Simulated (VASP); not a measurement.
# TaRu (P4/mmm) in VASP: a series of runs, part 2 of 2

VASP 6.6.1.

## (3) Single point, r2SCAN (strain -0.080 along x and y, +0.000 along z)

Contents of POSCAR:

```
TaRu
1.0
    2.8087600000      0.0000000000      0.0000000000
    0.0000000000      2.8087600000      0.0000000000
    0.0000000000      0.0000000000      3.3890000000
Ta Ru
1 1
Direct
    0.5000000000      0.5000000000      0.5000000000
    0.0000000000      0.0000000000      0.0000000000
```

Contents of INCAR.step1:

```
ALGO = Normal
EDIFF = 1E-5
ENCUT = 550
GGA = PE
GGA_COMPAT = False
ISMEAR = 0
LASPH = True
LCHARG = False
LREAL = False
LWAVE = True
NBANDS = 20
NELM = 120
PREC = Accurate
SIGMA = 0.15
```

Contents of INCAR.step2:

```
ALGO = Normal
EDIFF = 1E-6
ENCUT = 550
GGA_COMPAT = False
ISIF = 2
ISMEAR = 0
ISTART = 1
LASPH = True
LCHARG = False
LMIXTAU = True
LREAL = False
LWAVE = False
METAGGA = R2SCAN
NBANDS = 20
NELM = 120
PREC = Accurate
SIGMA = 0.15
```

Contents of KPOINTS:

```
k-points
0
Gamma
  16 16 14
```

Potentials or basis: VASP PAW PBE potentials, release 64 (Ta_pv, Ru_pv).

The run is started by

```sh
> cat potpaw_PBE.64/Ta_pv/POTCAR potpaw_PBE.64/Ru_pv/POTCAR > POTCAR
> cp INCAR.step1 INCAR
> mpirun -np 1 vasp_std > vasp.out
> cp INCAR.step2 INCAR
> mpirun -np 1 vasp_std > vasp.out
```

OUTCAR:

```text
EDIFF = 1E-6
   ENCUT = 550
   ISIF = 2
   ISMEAR = 0
   ISTART = 1
   LASPH = True
   LREAL = False
   METAGGA = R2SCAN
   NELM = 120
   PREC = Accurate

 ion  position               nearest neighbor table
   1  0.500  0.500  0.500-   2 2.61   2 2.61   2 2.61   2 2.61   2 2.61   2 2.61   2 2.61   2 2.61

   2  0.000  0.000  0.000-   1 2.61   1 2.61   1 2.61   1 2.61   1 2.61   1 2.61   1 2.61   1 2.61

  LATTYP: Found a simple tetragonal cell.
 ALAT       =     2.8087600000
 C/A-ratio  =     1.2065822641

  Lattice vectors:

 A1 = (   2.8087600000,   0.0000000000,   0.0000000000)
 A2 = (   0.0000000000,   2.8087600000,   0.0000000000)
 A3 = (   0.0000000000,   0.0000000000,   3.3890000000)

Analysis of symmetry for initial positions (statically):
=====================================================================
 Subroutine PRICEL returns:
 Original cell was already a primitive cell.

 Routine SETGRP: Setting up the symmetry group for a
 simple tetragonal supercell.

 Subroutine GETGRP returns: Found 16 space group operations
 (whereof 16 operations were pure point group operations)
 out of a pool of 16 trial point group operations.

The static configuration has the point symmetry D_4h.

Analysis of symmetry for dynamics (positions and initial velocities):
=====================================================================
 Subroutine PRICEL returns:
 Original cell was already a primitive cell.

 Routine SETGRP: Setting up the symmetry group for a
 simple tetragonal supercell.

 Subroutine GETGRP returns: Found 16 space group operations
 (whereof 16 operations were pure point group operations)
 out of a pool of 16 trial point group operations.

The dynamic configuration has the point symmetry D_4h.

 Subroutine INISYM returns: Found 16 space group operations
 (whereof 16 operations are pure point group operations),
 and found     1 'primitive' translations

[... 105 lines left out ...]
   NELECT =      25.0000    total number of electrons
   NUPDOWN=      -1.0000    fix difference up-down
   EMIN   =  10.00;   EMAX   =-10.00  energy-range for DOS
   EFERMI =   0.00;   METHOD = LEGACY
   ISMEAR =     0;   SIGMA  =   0.15  broadening in eV -4-tet -1-fermi 0-gaus
   EFERMI_NEDOS =   21; number of points for ismear=-14 and -15
   IALGO  =     38    algorithm
   IMIX   =      4    mixing-type and parameters
     AMIX     =   0.40;   BMIX     =  1.00
     AMIX_MAG =   1.60;   BMIX_MAG =  1.00
  volume/ion in A,a.u.               =      13.37        90.21
  Fermi-wavevector in a.u.,A,eV,Ry     =   1.600864  3.025195 34.868561  2.562767
  Thomas-Fermi vector in A             =   2.697933
   LORBIT       =      0    0 simple, 1 ext, 2 COOP (PROOUT), +10 PAW based schemes
   METAGGA = R2SCAN    functional components
   LHFCALC =     F    Hartree Fock is set to
   AEXX    =    0.0000 exact exchange contribution
   IVDW    =     0    specifies the selected vdW correction
   LEPSILON=     F    determine dielectric tensor
   LRPA    =     F    only Hartree local field effects (RPA)
 non-spin polarized calculation
 Gauss-broadening in eV      SIGMA  =   0.15
  energy-cutoff  :      550.00
  volume of cell :       26.74
 maximum number of plane-waves:       799
 NGX is ok and might be reduce to    24
   NGX = 11   NGY = 11   NGZ = 13

 number of electron      25.0000002 magnetization

 Free energy of the ion-electron system (eV)
  ---------------------------------------------------
  ext. energy  EPLUGINS =         0.00000000
  ---------------------------------------------------
  free energy    TOTEN  =       -73.79870643 eV

  energy without entropy =      -73.77738960  energy(sigma->0) =      -73.78804802

 E-fermi :  11.2133     XC(G=0): -15.5751

 val. band max:       11.2108408956   @ k =   0.2500   0.0000   0.2143
 cond. band min:      11.2307633158   @ k =   0.5000   0.1250   0.2143
 fundamental gap:      0.0199224202
 Fermi energy:        11.2132679459

 k-point     1 :       0.0000    0.0000    0.0000
  band No.  band energies     occupation
      1     -33.1750      2.00000
      2     -32.8449      2.00000
      3     -32.8449      2.00000
      4     -24.3137      2.00000
      5     -23.9529      2.00000
      6     -23.9529      2.00000
[... 541 lines left out ...]
     19      20.4229      0.00000
     20      22.6181      0.00000

 [... further k-points ...]
[... 5 lines left out ...]
  --------------------------------------------------------------------------------------
  -------------------------------------------------------------------------------------
  Total       11.5318543     11.5318543      8.6723987      0.0000000      0.0000000      0.0000000
  in kB      691.0490890    691.0490890    519.6955378      0.0000000      0.0000000      0.0000000
  external PRESSURE =     633.9312386 kB  Pullay stress =       0.0000000 kB

 VOLUME and BASIS-vectors are now :
 -----------------------------------------------------------------------------
  energy-cutoff  :      550.00
  volume of cell :       26.74
      direct lattice vectors                 reciprocal lattice vectors
     2.808760000  0.000000000  0.000000000     0.356028995  0.000000000  0.000000000
     0.000000000  2.808760000  0.000000000     0.000000000  0.356028995  0.000000000
     0.000000000  0.000000000  3.389000000     0.000000000  0.000000000  0.295072293

 POSITION                                       TOTAL-FORCE (eV/Angst)
 -----------------------------------------------------------------------------------
      1.40438      1.40438      1.69450         0.000000      0.000000      0.000000
      0.00000      0.00000      0.00000         0.000000      0.000000      0.000000
 -----------------------------------------------------------------------------------
    total drift:                                0.000000      0.000000     -0.000000

  FREE ENERGIE OF THE ION-ELECTRON SYSTEM (eV)
  ---------------------------------------------------
  free  energy   TOTEN  =       -73.7987064348 eV

  energy  without entropy=      -73.7773896028  energy(sigma->0) =      -73.78804802
```

OSZICAR.step1:

```text
N       E                     dE             d eps       ncg     rms          rms(c)
DAV:   1     0.240014005032E+03    0.24001E+03   -0.14739E+04 14400   0.139E+03
DAV:   2    -0.156866717144E+02   -0.25570E+03   -0.24982E+03 15476   0.417E+02
DAV:   3    -0.215275619440E+02   -0.58409E+01   -0.57867E+01 16976   0.650E+01
DAV:   4    -0.215638695557E+02   -0.36308E-01   -0.36251E-01 17016   0.525E+00
DAV:   5    -0.215642290660E+02   -0.35951E-03   -0.35934E-03 16776   0.496E-01    0.249E+01
DAV:   6    -0.208679365585E+02    0.69629E+00   -0.11410E+00 16728   0.992E+00    0.115E+01
DAV:   7    -0.207476809297E+02    0.12026E+00   -0.11289E+00 16388   0.652E+00    0.364E+00
DAV:   8    -0.206638983443E+02    0.83783E-01   -0.52924E-01 16100   0.480E+00    0.835E-01
DAV:   9    -0.206606066862E+02    0.32917E-02   -0.13214E-02 16636   0.101E+00    0.169E-01
DAV:  10    -0.206606073527E+02   -0.66658E-06   -0.27297E-04 18092   0.132E-01    0.608E-02
DAV:  11    -0.206606066964E+02    0.65635E-06   -0.28906E-05 16604   0.372E-02
   1 F= -.20660607E+02 E0= -.20649278E+02  d E =-.226572E-01
```

Run time: 11 min. Hardware: 1 thread of Oxide Virtual Turin-like, shared host; peak memory 0.29 GiB.

Results:

```yaml
Free_energy: -73.7987 eV
Pressure: 63.4 GPa
Band_gap_on_the_k_mesh: zero (an odd number of electrons rules out a gap without spin polarisation)
```

Caveat: the cell differs from its parent crystal (strain -0.080 along x and y, +0.000 along z); the stress differs along the axes, from 52 to 69 GPa; the PAW data sets were made with another functional, which shifts forces and pressure a little; spin-orbit coupling is left out, which moves the levels of the heavy elements.

## (4) Single point, r2SCAN (strain -0.080 along x and y, +0.080 along z)

POSCAR, as its differences from that of step 3:

```diff
@@ -4,3 +4,3 @@
     0.0000000000      2.8087600000      0.0000000000
-    0.0000000000      0.0000000000      3.3890000000
+    0.0000000000      0.0000000000      3.6601200000
 Ta Ru
```

Contents of INCAR.step1:

```
SYSTEM = TaRu
  PREC = Accurate
  ENCUT = 550
  ISMEAR = 0
  SIGMA = 0.15
  LREAL = .False.
  LASPH = .True.
  NELM = 120
  NBANDS = 20
  GGA = PE
  ALGO = Normal
  EDIFF = 1E-5
  LWAVE = .True.
  LCHARG = .False.
  GGA_COMPAT = .False.
```

Contents of INCAR.step2:

```
SYSTEM = TaRu
  PREC = Accurate
  ENCUT = 550
  EDIFF = 1E-6
  ISMEAR = 0
  SIGMA = 0.15
  LREAL = .False.
  LASPH = .True.
  NELM = 120
  ALGO = Normal
  ISIF = 2
  LWAVE = .False.
  LCHARG = .False.
  METAGGA = R2SCAN
  LMIXTAU = .True.
  NBANDS = 20
  ISTART = 1
  GGA_COMPAT = .False.
```

Contents of KPOINTS:

```
regular mesh
0
Gamma
  16 16 14
  0 0 0
```

The run is started by

```sh
> cat potpaw_PBE.64/Ta_pv/POTCAR potpaw_PBE.64/Ru_pv/POTCAR > POTCAR
> cp INCAR.step1 INCAR
> mpirun -np 1 vasp_std > vasp.out
> cp INCAR.step2 INCAR
> mpirun -np 1 vasp_std > vasp.out
```

It took 12 min on 1 thread of Oxide Virtual Turin-like, shared host; peak memory 0.3 GiB.

Results (log left out):

```yaml
Free_energy: -74.2248 eV
Pressure: 28.8 GPa
Band_gap_on_the_k_mesh: zero (an odd number of electrons rules out a gap without spin polarisation)
```

Stress tensor (GPa, compression positive):
```
35.31  0.00  0.00
 0.00 35.31  0.00
 0.00  0.00 15.77
```

Levels at points of the mesh, in eV from the Fermi level:
| k point | band 10 | band 11 | band 12 | band 13 | band 14 | band 15 | band 16 | band 17 |
| --- | --- | --- | --- | --- | --- | --- | --- | --- |
| (0.00, 0.00, 0.00) | -1.99 | -1.99 | -0.31 | 0.10 | 2.63 | 5.31 | 5.98 | 5.98 |
| (0.50, 0.00, 0.00) | -3.05 | -1.62 | -1.48 | -1.33 | -0.55 | 1.72 | 3.73 | 3.96 |
| (0.50, 0.50, 0.00) | -5.44 | 2.01 | 2.94 | 3.42 | 3.42 | 5.57 | 5.73 | 5.73 |
| (0.00, 0.00, 0.50) | -2.87 | -0.93 | -0.93 | -0.75 | 0.43 | 2.02 | 2.54 | 2.54 |
| (0.50, 0.00, 0.50) | -2.36 | -1.77 | 0.24 | 1.13 | 1.30 | 2.40 | 4.94 | 5.96 |
| (0.50, 0.50, 0.50) | -3.21 | -2.07 | -2.07 | -0.34 | 2.03 | 3.70 | 7.93 | 9.42 |

Caveat: the cell differs from its parent crystal (strain -0.080 along x and y, +0.080 along z); the stress differs along the axes, from 16 to 35 GPa; the PAW data sets were made with another functional, which shifts forces and pressure a little; spin-orbit coupling is left out, which moves the levels of the heavy elements.

## (5) The runs side by side

| cell | gap on the mesh (eV) | pressure (GPa) |
| --- | --- | --- |
| a = 2.809, b = 2.809, c = 3.253 Å, 2 atoms | none | 86.1 |
| a = 2.809, b = 2.809, c = 3.389 Å, 2 atoms | none | 63.4 |
| a = 2.809, b = 2.809, c = 3.660 Å, 2 atoms | none | 28.8 |

Alike in all rows: task single point; level r2SCAN; potentials or basis VASP PAW PBE potentials, release 64 (Ta_pv, Ru_pv); no spin polarisation; k mesh 16 × 16 × 14; cutoff (eV) 550; smearing gaussian 0.15 eV.

Caveats: the PAW data sets were made with another functional, which shifts forces and pressure a little; spin-orbit coupling is left out, which moves the levels of the heavy elements; the stress differs along the axes, from 80 to 89 GPa (at least some runs); the stress differs along the axes, from 52 to 69 GPa (at least some runs); the stress differs along the axes, from 16 to 35 GPa (at least some runs).

Total energies depend on the potentials used, so only differences within one code and one set of settings carry meaning.
